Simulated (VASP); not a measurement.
# CdPt (P4/mmm) in VASP: notebook, part 2 of 2

VASP 6.6.1. Earlier steps stand in the parts before.

## (5) Single point, r2SCAN

This run uses another cell than the first one, of 18.43 Å³/atom.

File POSCAR:

```
CdPt
1.0
    3.0583005510      0.0000000000      0.0000000000
    0.0000000000      3.0583005510      0.0000000000
    0.0000000000      0.0000000000      3.9398959519
Cd Pt
1 1
Direct
    0.0000000000      0.0000000000      0.0000000000
    0.5000000000      0.5000000000      0.5000000000
```

File INCAR.step1:

```
ALGO     = Normal         # electronic algorithm
EDIFF    = 1E-4           # SCF threshold, eV
ENCUT    = 520            # plane-wave cutoff, eV
GGA      = PE             # functional
ISMEAR   = 1              # smearing method
LASPH    = T              # aspherical terms in the spheres
LCHARG   = F              # write CHGCAR
LREAL    = F              # projectors in reciprocal space
LWAVE    = T              # write WAVECAR
NBANDS   = 18             # bands
NELM     = 80             # most SCF steps
PREC     = Accurate       # precision mode
SIGMA    = 0.1            # smearing width, eV
```

File INCAR.step2:

```
ALGO     = Normal         # electronic algorithm
EDIFF    = 1E-6           # SCF threshold, eV
ENCUT    = 520            # plane-wave cutoff, eV
ISIF     = 2              # what is computed and relaxed
ISMEAR   = 1              # smearing method
ISTART   = 1            
LASPH    = T              # aspherical terms in the spheres
LCHARG   = F              # write CHGCAR
LMIXTAU  = T            
LREAL    = F              # projectors in reciprocal space
LWAVE    = F              # write WAVECAR
METAGGA  = R2SCAN         # meta-GGA
NBANDS   = 18             # bands
NELM     = 80             # most SCF steps
PREC     = Accurate       # precision mode
SIGMA    = 0.1            # smearing width, eV
```

File KPOINTS:

```
k-points
0
Gamma
  8 8 6
```

Potentials or basis: VASP PAW PBE potentials, release 64 (Cd, Pt).

Command:

```
cat potpaw_PBE.64/Cd/POTCAR potpaw_PBE.64/Pt/POTCAR > POTCAR
cp INCAR.step1 INCAR
mpirun -np 1 vasp_std > vasp.out
cp INCAR.step2 INCAR
mpirun -np 1 vasp_std > vasp.out
```

OUTCAR:

```text
EDIFF = 1E-6
   ENCUT = 520
   ISIF = 2
   ISMEAR = 1
   ISTART = 1
   LASPH = T
   LREAL = F
   METAGGA = R2SCAN
   NELM = 80
   PREC = Accurate

 ion  position               nearest neighbor table
   1  0.000  0.000  0.000-   2 2.93   2 2.93   2 2.93   2 2.93   2 2.93   2 2.93   2 2.93   2 2.93

   2  0.500  0.500  0.500-   1 2.93   1 2.93   1 2.93   1 2.93   1 2.93   1 2.93   1 2.93   1 2.93

  LATTYP: Found a simple tetragonal cell.
 ALAT       =     3.0583005510
 C/A-ratio  =     1.2882631665

  Lattice vectors:

 A1 = (   3.0583005510,   0.0000000000,   0.0000000000)
 A2 = (   0.0000000000,   3.0583005510,   0.0000000000)
 A3 = (   0.0000000000,   0.0000000000,   3.9398959519)

Analysis of symmetry for initial positions (statically):
=====================================================================
 Subroutine PRICEL returns:
 Original cell was already a primitive cell.

 Routine SETGRP: Setting up the symmetry group for a
 simple tetragonal supercell.

 Subroutine GETGRP returns: Found 16 space group operations
 (whereof 16 operations were pure point group operations)
 out of a pool of 16 trial point group operations.
[... 161 lines left out ...]

  energy without entropy =      -72.28182430  energy(sigma->0) =      -72.28264039

 E-fermi :   5.4972     XC(G=0): -12.9384

 val. band max:        5.4826734056   @ k =   0.3750   0.2500   0.5000
 cond. band min:       5.4978021893   @ k =   0.5000   0.5000   0.0000
 fundamental gap:      0.0151287838
 Fermi energy:         5.4971721848

 k-point     1 :       0.0000    0.0000    0.0000
  band No.  band energies     occupation
      1      -4.0018      2.00000
      2      -3.7558      2.00000
      3      -3.4846      2.00000
      4      -3.0144      2.00000
      5      -3.0144      2.00000
      6      -2.7945      2.00000
[... 481 lines left out ...]
      5      -2.9304      2.00000
      6       0.9423      2.00000
[... 10 lines left out ...]
     17      18.6357      0.00000
     18      19.7726      0.00000

 [... further k-points ...]

------------------------ aborting loop because EDIFF is reached ----------------------------------------

  FORCE on cell =-STRESS in cart. coord.  units (eV):
  Direction    XX          YY          ZZ          XY          YZ          ZX
  --------------------------------------------------------------------------------------
  -------------------------------------------------------------------------------------
  Total       -2.1529226     -2.1529226     -2.1322271      0.0000000      0.0000000     -0.0000000
  in kB      -93.6038948    -93.6038948    -92.7041049      0.0000000      0.0000000     -0.0000000
  external PRESSURE =     -93.3039648 kB  Pullay stress =       0.0000000 kB

 VOLUME and BASIS-vectors are now :
 -----------------------------------------------------------------------------
  energy-cutoff  :      520.00
  volume of cell :       36.85
      direct lattice vectors                 reciprocal lattice vectors
     3.058300551  0.000000000  0.000000000     0.326978982  0.000000000  0.000000000
     0.000000000  3.058300551  0.000000000     0.000000000  0.326978982  0.000000000
     0.000000000  0.000000000  3.939895952     0.000000000  0.000000000  0.253813809

 POSITION                                       TOTAL-FORCE (eV/Angst)
 -----------------------------------------------------------------------------------
      0.00000      0.00000      0.00000         0.000000      0.000000      0.000000
      1.52915      1.52915      1.96995         0.000000      0.000000      0.000000
 -----------------------------------------------------------------------------------
    total drift:                                0.000000      0.000000     -0.000000

  FREE ENERGIE OF THE ION-ELECTRON SYSTEM (eV)
  ---------------------------------------------------
  free  energy   TOTEN  =       -72.2830484380 eV

  energy  without entropy=      -72.2818243007  energy(sigma->0) =      -72.28264039
```

OUTCAR.step1:

```text
EDIFF = 1E-4
   ENCUT = 520
   GGA = PE
   ISMEAR = 1
   LASPH = T
[... 727 lines left out ...]
 -----------------------------------------------------------------------------------
      0.00000      0.00000      0.00000         0.000000      0.000000      0.000000
      1.52915      1.52915      1.96995         0.000000      0.000000      0.000000
 -----------------------------------------------------------------------------------
    total drift:                                0.000000      0.000000     -0.000000

  FREE ENERGIE OF THE ION-ELECTRON SYSTEM (eV)
  ---------------------------------------------------
  free  energy   TOTEN  =        -7.4233103801 eV

  energy  without entropy=       -7.4218240232  energy(sigma->0) =       -7.42281493
```

Wall time 70 s (1 thread of Intel Xeon Platinum 8259CL at 2.50GHz (Skylake/Cascade Lake), shared host); peak memory 0.18 GiB.

What came out:

| Item | Value |
| --- | --- |
| Free energy | -72.2830 eV |
| Pressure | -9.3 GPa |
| Band gap on the k mesh | zero (bands 11 and 12 overlap by 5.33 eV) |

Stress tensor (GPa, compression positive):
```
-9.36  0.00  0.00
 0.00 -9.36  0.00
 0.00  0.00 -9.27
```

Caveat: the cell stands under tension; the PAW data sets were made with another functional, which shifts forces and pressure a little; spin-orbit coupling is left out, which moves the levels of the heavy elements.

## (6) The runs side by side

| cell | gap on the mesh (eV) | pressure (GPa) |
| --- | --- | --- |
| a = 2.909, b = 2.909, c = 3.747 Å, 2 atoms | none | 15.2 |
| a = 2.935, b = 2.935, c = 3.781 Å, 2 atoms | none | 9.3 |
| a = 2.985, b = 2.985, c = 3.846 Å, 2 atoms | none | 0.0 |
| a = 3.058, b = 3.058, c = 3.940 Å, 2 atoms | none | -9.3 |

Alike in all rows: task single point; level r2SCAN; potentials or basis VASP PAW PBE potentials, release 64 (Cd, Pt); no spin polarisation; k mesh 8 × 8 × 6; cutoff (eV) 520; smearing methfessel-paxton 0.1 eV.

Caveats: the PAW data sets were made with another functional, which shifts forces and pressure a little; spin-orbit coupling is left out, which moves the levels of the heavy elements; the cell stands under pressure (at least some runs); the cell stands under tension (at least some runs).

Total energies depend on the potentials used, so only differences within one code and one set of settings carry meaning.

The gap in the log of VASP goes by the Fermi energy; the results here count the filled bands.